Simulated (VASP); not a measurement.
Wanted: the native input for a VASP 6.6.1 run.

```
Task                   : relaxation of cell and atoms
Functional             : PBEsol
Potentials or basis    : VASP PAW PBE potentials, release 64 (Y_sv, Zn)
Cutoff                 : 600 eV
k mesh                 : 14 × 14 × 14
Occupations            : fermi-dirac, width 0.05 eV
Spin                   : no spin polarisation
Dipole correction      : no
Further INCAR settings : ALGO = Normal; EDIFF = 1e-07; IBRION = 2; EDIFFG = -0.002; NSW = 100; ISIF = 3
```

The structure of YZn lies in POSCAR:

```
YZn
1.0
    3.5600000000      0.0000000000      0.0000000000
    0.0000000000      3.5600000000      0.0000000000
    0.0000000000      0.0000000000      3.5600000000
Y Zn
1 1
Direct
    0.0000000000      0.0000000000      0.0000000000
    0.5000000000      0.5000000000      0.5000000000
```

These files were run (other wordings do the same):

INCAR

```
ALGO = Normal ; EDIFF = 1E-7
EDIFFG = -0.002 ; ENCUT = 600
GGA = PS ; IBRION = 2
ISIF = 3 ; ISMEAR = -1
LASPH = True ; LCHARG = False
LREAL = False ; LWAVE = False
NELM = 100 ; NSW = 100
PREC = Accurate ; SIGMA = 0.05
```

KPOINTS

```
k-points
0
Gamma
  14 14 14
```

Potentials or basis: VASP PAW PBE potentials, release 64 (Y_sv, Zn).

Launch:

```console
$ cat potpaw_PBE.64/Y_sv/POTCAR potpaw_PBE.64/Zn/POTCAR > POTCAR
$ mpirun -np 1 vasp_std > vasp.out
```

It gave:

```yaml
Relaxed_volume: 21.82 Å³/atom
Relaxed_cell: a = 3.521 Å, b = 3.521 Å, c = 3.521 Å, α = 90.00°, β = 90.00°, γ = 90.00°
Space_group_after_relaxing_to_0.1_Å: Pm-3m (No. 221)
Energy_gained_by_relaxing: 4.9 meV/atom
Ionic_steps: 3
Pressure_after_relaxing: 0.0 GPa
Band_gap_on_the_k_mesh: zero (an odd number of electrons rules out a gap without spin polarisation)
```

Caveat: the PAW data sets were made with another functional, which shifts forces and pressure a little.

It took 2.9 min on 1 thread of Intel(R) Xeon(R) Platinum 8259CL CPU @ 2.50GHz (Skylake/Cascade Lake), with other jobs on the host, peak memory 0.27 GiB.
